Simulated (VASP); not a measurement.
# ZrTi (P-6m2) in VASP: a series of runs

ZrTi is run at these levels: r2SCAN+D3(BJ); tasks: single point.

All numbers are computed with VASP 6.6.1; they aren't measurements. Logs are shortened: lines on timing, memory, paths and dates and some standing lists are left out, and cuts for length are marked.

**1. The cell of the first run**

The structure is hexagonal, space group P-6m2 (No. 187). Conventional cell: a = 3.056 Å, b = 3.056 Å, c = 4.837 Å, α = 90.00°, β = 90.00°, γ = 120.00°. Within 3.9 Å of Zr (site symmetry -6m2) lie 6 Ti at 2.99 Å and 6 Zr at 3.06 Å. Within 3.9 Å of Ti (site symmetry -6m2) lie 6 Zr at 2.99 Å and 6 Ti at 3.06 Å.

**2. Single point, r2SCAN+D3(BJ)**

Input file POSCAR:

```
ZrTi
1.0
    3.0562890046      0.0000000000      0.0000000000
   -1.5281445023      2.6468241314      0.0000000000
    0.0000000000      0.0000000000      4.8370531399
Zr Ti
1 1
Direct
    0.0000000000      0.0000000000      0.0000000000
    0.3333333333      0.6666666667      0.5000000000
```

Input file INCAR.step1:

```
PREC = Accurate
ENCUT = 520
ISMEAR = -1
SIGMA = 0.05
LREAL = False
LASPH = True
NELM = 100
NBANDS = 19
GGA = PE
ALGO = Normal
EDIFF = 1E-4
LWAVE = True
LCHARG = False
```

Input file INCAR.step2:

```
PREC = Accurate
ENCUT = 520
EDIFF = 1E-7
ISMEAR = -1
SIGMA = 0.05
LREAL = False
LASPH = True
NELM = 100
ALGO = Normal
ISIF = 2
LWAVE = False
LCHARG = False
METAGGA = R2SCAN
LMIXTAU = True
IVDW = 12
VDW_S6 = 1.0
VDW_S8 = 0.78981345
VDW_A1 = 0.49484001
VDW_A2 = 5.73083694
NBANDS = 19
ISTART = 1
```

Input file KPOINTS:

```
regular mesh
0
Gamma
  11 11 6
```

Potentials or basis: VASP PAW PBE potentials, release 64 (Zr_sv, Ti_sv).

Launch:

```sh
cat potpaw_PBE.64/Zr_sv/POTCAR potpaw_PBE.64/Ti_sv/POTCAR > POTCAR
cp INCAR.step1 INCAR
mpirun -np 1 vasp_std > vasp.out
cp INCAR.step2 INCAR
mpirun -np 1 vasp_std > vasp.out
```

OUTCAR:

```text
PREC = Accurate
   ENCUT = 520
   EDIFF = 1E-7
   ISMEAR = -1
   LREAL = False
   LASPH = True
   NELM = 100
   ISIF = 2
   METAGGA = R2SCAN
   IVDW = 12
   ISTART = 1
 IVDW          = 12

 ion  position               nearest neighbor table
   1  0.000  0.000  0.000-   2 2.99   2 2.99   2 2.99   2 2.99   2 2.99   2 2.99
   2  0.333  0.667  0.500-   1 2.99   1 2.99   1 2.99   1 2.99   1 2.99   1 2.99

  LATTYP: Found a hexagonal cell.
 ALAT       =     3.0562890046
 C/A-ratio  =     1.5826556758

  Lattice vectors:

 A1 = (   3.0562890046,   0.0000000000,   0.0000000000)
 A2 = (  -1.5281445023,   2.6468241314,   0.0000000000)
 A3 = (   0.0000000000,   0.0000000000,   4.8370531399)

Analysis of symmetry for initial positions (statically):
=====================================================================
 Subroutine PRICEL returns:
 Original cell was already a primitive cell.

 Routine SETGRP: Setting up the symmetry group for a
 hexagonal supercell.

 Subroutine GETGRP returns: Found 12 space group operations
 (whereof 12 operations were pure point group operations)
 out of a pool of 24 trial point group operations.

The static configuration has the point symmetry D_3h.

Analysis of symmetry for dynamics (positions and initial velocities):
=====================================================================
 Subroutine PRICEL returns:
 Original cell was already a primitive cell.

 Routine SETGRP: Setting up the symmetry group for a
 hexagonal supercell.

 Subroutine GETGRP returns: Found 12 space group operations
 (whereof 12 operations were pure point group operations)
 out of a pool of 24 trial point group operations.

The dynamic configuration has the point symmetry D_3h.

 Subroutine INISYM returns: Found 12 space group operations
 (whereof 12 operations are pure point group operations),
 and found     1 'primitive' translations

----------------------------------------------------------------------------------------

                                     Primitive cell

  volume of cell :      39.1291

  direct lattice vectors                    reciprocal lattice vectors
     3.056289005  0.000000000  0.000000000     0.327194188  0.188905638  0.000000000
[... 80 lines left out ...]
   ISPIN  =      1    spin polarized calculation?
   LNONCOLLINEAR =      F non collinear calculations
   LSORBIT =      F    spin-orbit coupling
   LASPH  =      T    aspherical Exc in radial PAW
   ENCUT  =  520.0 eV  38.22 Ry    6.18 a.u.   5.68  5.68  8.99*2*pi/ulx,y,z
   NELM   =    100;   NELMIN=  2; NELMDL=  0     # of ELM steps
   EDIFF  = 0.1E-06   stopping-criterion for ELM
   LREAL  =      F    real-space projection
   EDIFFG = 0.1E-05   stopping-criterion for IOM
   NSW    =      0    number of steps for IOM
   IBRION =     -1    ionic relax: 0-MD 1-quasi-New 2-CG
   NFREE  =      0    steps in history (QN), initial steepest desc. (CG)
   ISIF   =      2    stress and relaxation
   ISYM   =      2    0-nonsym 1-usesym 2-fastsym
   POTIM  = 0.5000    time-step for ionic-motion
   TEBEG  =    0.0;   TEEND  =   0.0 temperature during run
   PSTRESS=    0.0 pullay stress
   NELECT =      24.0000    total number of electrons
   NUPDOWN=      -1.0000    fix difference up-down
   EMIN   =  10.00;   EMAX   =-10.00  energy-range for DOS
   EFERMI =   0.00;   METHOD = LEGACY
   ISMEAR =    -1;   SIGMA  =   0.05  broadening in eV -4-tet -1-fermi 0-gaus
   EFERMI_NEDOS =   21; number of points for ismear=-14 and -15
   IALGO  =     38    algorithm
   IMIX   =      4    mixing-type and parameters
     AMIX     =   0.40;   BMIX     =  1.00
     AMIX_MAG =   1.60;   BMIX_MAG =  1.00
  volume/ion in A,a.u.               =      19.56       132.03
  Fermi-wavevector in a.u.,A,eV,Ry     =   1.390951  2.628516 26.323795  1.934744
  Thomas-Fermi vector in A             =   2.514837
   LORBIT       =      0    0 simple, 1 ext, 2 COOP (PROOUT), +10 PAW based schemes
   METAGGA = R2SCAN    functional components
   LHFCALC =     F    Hartree Fock is set to
   AEXX    =    0.0000 exact exchange contribution
   IVDW    =    12    specifies the selected vdW correction
   LEPSILON=     F    determine dielectric tensor
   LRPA    =     F    only Hartree local field effects (RPA)
 non-spin polarized calculation
  energy-cutoff  :      520.00
  volume of cell :       39.13
 maximum number of plane-waves:      1085
 NGX is ok and might be reduce to    24
   NGX = 11   NGY = 11   NGZ = 17

 number of electron      23.9999999 magnetization

 Free energy of the ion-electron system (eV)
  ---------------------------------------------------
  ext. energy  EPLUGINS =         0.00000000
  ---------------------------------------------------
  free energy    TOTEN  =       -35.51183388 eV

  energy without entropy =      -35.49709608  energy(sigma->0) =      -35.50446498

 E-fermi :   9.1341     XC(G=0): -12.3357

 val. band max:        9.1240002560   @ k =   0.1818   0.0000   0.3333
 cond. band min:       9.1564176283   @ k =   0.0909   0.0909   0.1667
 fundamental gap:      0.0324173723
 Fermi energy:         9.1340813377

 k-point     1 :       0.0000    0.0000    0.0000
  band No.  band energies     occupation
      1     -50.1442      2.00000
      2     -41.0067      2.00000
      3     -25.4439      2.00000
      4     -25.1355      2.00000
      5     -25.1355      2.00000
      6     -18.4180      2.00000
[... 505 lines left out ...]
      6     -18.3518      2.00000
[... 11 lines left out ...]
     18      12.6584      0.00000
     19      13.8630      0.00000

 [... further k-points ...]

------------------------ aborting loop because EDIFF is reached ----------------------------------------

 Edisp (eV)   -0.55041

 E8    (eV) :    -0.2211

  FORCE on cell =-STRESS in cart. coord.  units (eV):
  Direction    XX          YY          ZZ          XY          YZ          ZX
  --------------------------------------------------------------------------------------
  -------------------------------------------------------------------------------------
  Total       0.73720     0.73720     0.65258    -0.00000    -0.00000    -0.00000
  in kB      30.18533    30.18534    26.72067    -0.00000    -0.00000    -0.00000
  external pressure =       29.03 kB  Pullay stress =        0.00 kB

 VOLUME and BASIS-vectors are now :
 -----------------------------------------------------------------------------
  energy-cutoff  :      520.00
  volume of cell :       39.13
      direct lattice vectors                 reciprocal lattice vectors
     3.056289005  0.000000000  0.000000000     0.327194188  0.188905638  0.000000000
    -1.528144502  2.646824131  0.000000000     0.000000000  0.377811275  0.000000000
     0.000000000  0.000000000  4.837053140     0.000000000  0.000000000  0.206737443

 POSITION                                       TOTAL-FORCE (eV/Angst)
 -----------------------------------------------------------------------------------
      0.00000      0.00000      0.00000         0.000000      0.000000      0.000000
     -0.00000      1.76455      2.41853        -0.000000      0.000000      0.000000
 -----------------------------------------------------------------------------------
    total drift:                                0.000000     -0.000000     -0.000000

  FREE ENERGIE OF THE ION-ELECTRON SYSTEM (eV)
  ---------------------------------------------------
  free  energy   TOTEN  =       -36.0622480220 eV

  energy  without entropy=      -36.0475102226  energy(sigma->0) =      -36.05487912
```

OUTCAR.step1:

```text
PREC = Accurate
   ENCUT = 520
   ISMEAR = -1
   LREAL = False
   LASPH = True
[... 750 lines left out ...]
      0.00000      0.00000      0.00000         0.000000      0.000000      0.000000
     -0.00000      1.76455      2.41853        -0.000000     -0.000000      0.000000
 -----------------------------------------------------------------------------------
    total drift:                                0.000000     -0.000000     -0.000000

  FREE ENERGIE OF THE ION-ELECTRON SYSTEM (eV)
  ---------------------------------------------------
  free  energy   TOTEN  =       -16.1863061728 eV

  energy  without entropy=      -16.1695658259  energy(sigma->0) =      -16.17793600
```

OSZICAR.step1:

```text
N       E                     dE             d eps       ncg     rms          rms(c)
DAV:   1     0.271621979052E+03    0.27162E+03   -0.13096E+04  2432   0.145E+03
DAV:   2     0.614756129533E+01   -0.26547E+03   -0.25954E+03  2514   0.421E+02
DAV:   3    -0.170024990607E+02   -0.23150E+02   -0.22604E+02  4353   0.106E+02
DAV:   4    -0.179476825726E+02   -0.94518E+00   -0.94320E+00  2928   0.199E+01
DAV:   5    -0.179877097663E+02   -0.40027E-01   -0.40020E-01  3538   0.317E+00    0.162E+01
DAV:   6    -0.183175225167E+02   -0.32981E+00   -0.35986E+01  2989   0.300E+01    0.108E+01
DAV:   7    -0.164251361152E+02    0.18924E+01   -0.24919E+01  3142   0.198E+01    0.589E+00
DAV:   8    -0.161805061203E+02    0.24463E+00   -0.17767E+00  2926   0.843E+00    0.122E+00
DAV:   9    -0.161871945035E+02   -0.66884E-02   -0.16117E-01  3297   0.238E+00    0.565E-01
DAV:  10    -0.161864468510E+02    0.74765E-03   -0.18861E-02  3054   0.887E-01    0.156E-01
DAV:  11    -0.161864322769E+02    0.14574E-04   -0.40736E-03  3180   0.441E-01    0.104E-01
DAV:  12    -0.161863287594E+02    0.10352E-03   -0.88919E-04  2331   0.127E-01    0.559E-02
DAV:  13    -0.161863061728E+02    0.22587E-04   -0.79855E-05  1383   0.716E-02
   1 F= -.16186306E+02 E0= -.16177936E+02  d E =-.167403E-01
```

Run time: 1.7 min. Hardware: 1 thread of Intel Xeon Platinum 8488C (Sapphire Rapids), shared host; peak memory 0.2 GiB.

What came out:

```
Free energy                : -36.0622 eV
Pressure                   : 2.9 GPa
Band gap on the k mesh     : zero (band 12 reaches 10.01 eV, above the bottom of band 13 at 8.83 eV)
Dispersion energy per atom : -0.275 eV
```

Caveat: the PAW data sets were made with another functional, which shifts forces and pressure a little; pairwise dispersion overbinds metals, which lowers pressure and volume.

**3. Single point, r2SCAN+D3(BJ)**

This run uses another cell than the first one, of 20.18 Å³/atom, 1.032 times its volume.

Input file POSCAR:

```
ZrTi
1.0
    3.0881276397      0.0000000000      0.0000000000
   -1.5440638199      2.6743972005      0.0000000000
    0.0000000000      0.0000000000      4.8874427365
Zr Ti
1 1
Direct
    0.0000000000      0.0000000000      0.0000000000
    0.3333333333      0.6666666667      0.5000000000
```

Input file INCAR.step1:

```
SYSTEM = ZrTi
PREC     = Accurate       ! precision mode
ENCUT    = 520            ! plane-wave cutoff, eV
ISMEAR   = -1             ! smearing method
SIGMA    = 0.05           ! smearing width, eV
LREAL    = .FALSE.        ! projectors in reciprocal space
LASPH    = .TRUE.         ! aspherical terms in the spheres
NELM     = 80             ! most SCF steps
NBANDS   = 19             ! bands
GGA      = PE             ! functional
ALGO     = Normal         ! electronic algorithm
EDIFF    = 1E-4           ! SCF threshold, eV
LWAVE    = .TRUE.         ! write WAVECAR
LCHARG   = .FALSE.        ! write CHGCAR
```

Input file INCAR.step2:

```
SYSTEM = ZrTi
PREC     = Accurate       ! precision mode
ENCUT    = 520            ! plane-wave cutoff, eV
EDIFF    = 1E-6           ! SCF threshold, eV
ISMEAR   = -1             ! smearing method
SIGMA    = 0.05           ! smearing width, eV
LREAL    = .FALSE.        ! projectors in reciprocal space
LASPH    = .TRUE.         ! aspherical terms in the spheres
NELM     = 80             ! most SCF steps
ALGO     = Normal         ! electronic algorithm
ISIF     = 2              ! what is computed and relaxed
LWAVE    = .FALSE.        ! write WAVECAR
LCHARG   = .TRUE.         ! write CHGCAR
METAGGA  = R2SCAN         ! meta-GGA
LMIXTAU  = .TRUE.       
IVDW     = 12             ! dispersion correction
VDW_S6   = 1.0          
VDW_S8   = 0.78981345   
VDW_A1   = 0.49484001   
VDW_A2   = 5.73083694   
LELF     = .TRUE.         ! ELF
LVHAR    = .TRUE.       
NBANDS   = 19             ! bands
ISTART   = 1
```

Input file KPOINTS:

```
Automatic mesh
0
G
  11 11 6
  0 0 0
```

Potentials or basis: VASP PAW PBE potentials, release 64 (Zr_sv, Ti_sv).

Launch:

```sh
cat potpaw_PBE.64/Zr_sv/POTCAR potpaw_PBE.64/Ti_sv/POTCAR > POTCAR
cp INCAR.step1 INCAR
mpirun -np 1 vasp_std > vasp.out
cp INCAR.step2 INCAR
mpirun -np 1 vasp_std > vasp.out
```

Run time: 88 s. Hardware: 1 thread of Intel Xeon Platinum 8488C (Sapphire Rapids), shared host; peak memory 0.2 GiB.

Results (log left out):

```
Free energy                : -36.0719 eV
Pressure                   : -0.4 GPa
Band gap on the k mesh     : zero (band 12 reaches 9.65 eV, above the bottom of band 13 at 8.48 eV)
Dispersion energy per atom : -0.267 eV
```

Stress tensor (GPa, compression positive):
```
-0.27  0.00  0.00
 0.00 -0.27  0.00
 0.00  0.00 -0.78
```

Levels at points of the mesh, in eV from the Fermi level:
| k point | band 10 | band 11 | band 12 | band 13 | band 14 | band 15 |
| --- | --- | --- | --- | --- | --- | --- |
| (0.00, 0.00, 0.00) | -3.03 | 0.86 | 0.86 | 0.96 | 1.02 | 1.67 |
| (0.00, 0.00, 0.50) | -4.26 | 0.04 | 0.08 | 0.75 | 0.75 | 0.86 |

Caveat: the PAW data sets were made with another functional, which shifts forces and pressure a little; pairwise dispersion overbinds metals, which lowers pressure and volume.

**4. Single point, r2SCAN+D3(BJ)**

This run uses another cell than the first one, of 20.80 Å³/atom, 1.063 times its volume.

Input file POSCAR:

```
ZrTi
1.0
    3.1193229596      0.0000000000      0.0000000000
   -1.5596614798      2.7014131421      0.0000000000
    0.0000000000      0.0000000000      4.9368141865
Zr Ti
1 1
Direct
    0.0000000000      0.0000000000      0.0000000000
    0.3333333333      0.6666666667      0.5000000000
```

Input file INCAR.step1:

```
PREC = Accurate
ENCUT = 520
ISMEAR = -1
SIGMA = 0.05
LREAL = False
LASPH = True
NELM = 100
NBANDS = 19
GGA = PE
ALGO = Normal
EDIFF = 1E-4
LWAVE = True
LCHARG = False
```

Input file INCAR.step2:

```
PREC = Accurate
ENCUT = 520
EDIFF = 1E-7
ISMEAR = -1
SIGMA = 0.05
LREAL = False
LASPH = True
NELM = 100
ALGO = Normal
ISIF = 2
LWAVE = False
LCHARG = False
METAGGA = R2SCAN
LMIXTAU = True
IVDW = 12
VDW_S6 = 1.0
VDW_S8 = 0.78981345
VDW_A1 = 0.49484001
VDW_A2 = 5.73083694
NBANDS = 19
ISTART = 1
```

Input file KPOINTS:

```
Automatic mesh
0
Gamma
  11 11 6
```

Launch:

```sh
cat potpaw_PBE.64/Zr_sv/POTCAR potpaw_PBE.64/Ti_sv/POTCAR > POTCAR
cp INCAR.step1 INCAR
mpirun -np 1 vasp_std > vasp.out
cp INCAR.step2 INCAR
mpirun -np 1 vasp_std > vasp.out
```

It took 2.2 min on 1 thread of Intel Xeon Platinum 8488C (Sapphire Rapids), shared host; peak memory 0.21 GiB.

Results (log left out):

* Free energy: -36.0574 eV
* Pressure: -3.4 GPa
* Band gap on the k mesh: zero (band 12 reaches 9.30 eV, above the bottom of band 13 at 8.14 eV)
* Dispersion energy per atom: -0.259 eV

Stress tensor (GPa, compression positive):
```
-3.15  0.00  0.00
 0.00 -3.15  0.00
 0.00  0.00 -3.77
```

Levels at points of the mesh, in eV from the Fermi level:
```
           k point  band 10  band 11  band 12  band 13  band 14  band 15
(0.00, 0.00, 0.00)    -2.95     0.84     0.84     0.85     0.99     1.64
(0.00, 0.00, 0.50)    -4.24     0.06     0.07     0.73     0.73     0.85
```

Caveat: the PAW data sets were made with another functional, which shifts forces and pressure a little; pairwise dispersion overbinds metals, which lowers pressure and volume.

**5. Overview**

```tsv
cell	gap on the mesh (eV)	pressure (GPa)
a = 3.056, b = 3.056, c = 4.837 Å, angles 90.0, 90.0, 120.0°, 2 atoms	none	2.9
a = 3.088, b = 3.088, c = 4.887 Å, angles 90.0, 90.0, 120.0°, 2 atoms	none	-0.4
a = 3.119, b = 3.119, c = 4.937 Å, angles 90.0, 90.0, 120.0°, 2 atoms	none	-3.4
```

Alike in all rows: task single point; level r2SCAN+D3(BJ); potentials or basis VASP PAW PBE potentials, release 64 (Zr_sv, Ti_sv); no spin polarisation; k mesh 11 × 11 × 6; cutoff (eV) 520; smearing fermi-dirac 0.05 eV.

Caveats: the PAW data sets were made with another functional, which shifts forces and pressure a little; pairwise dispersion overbinds metals, which lowers pressure and volume.

Absolute energies hang on the potentials; compare differences alone.
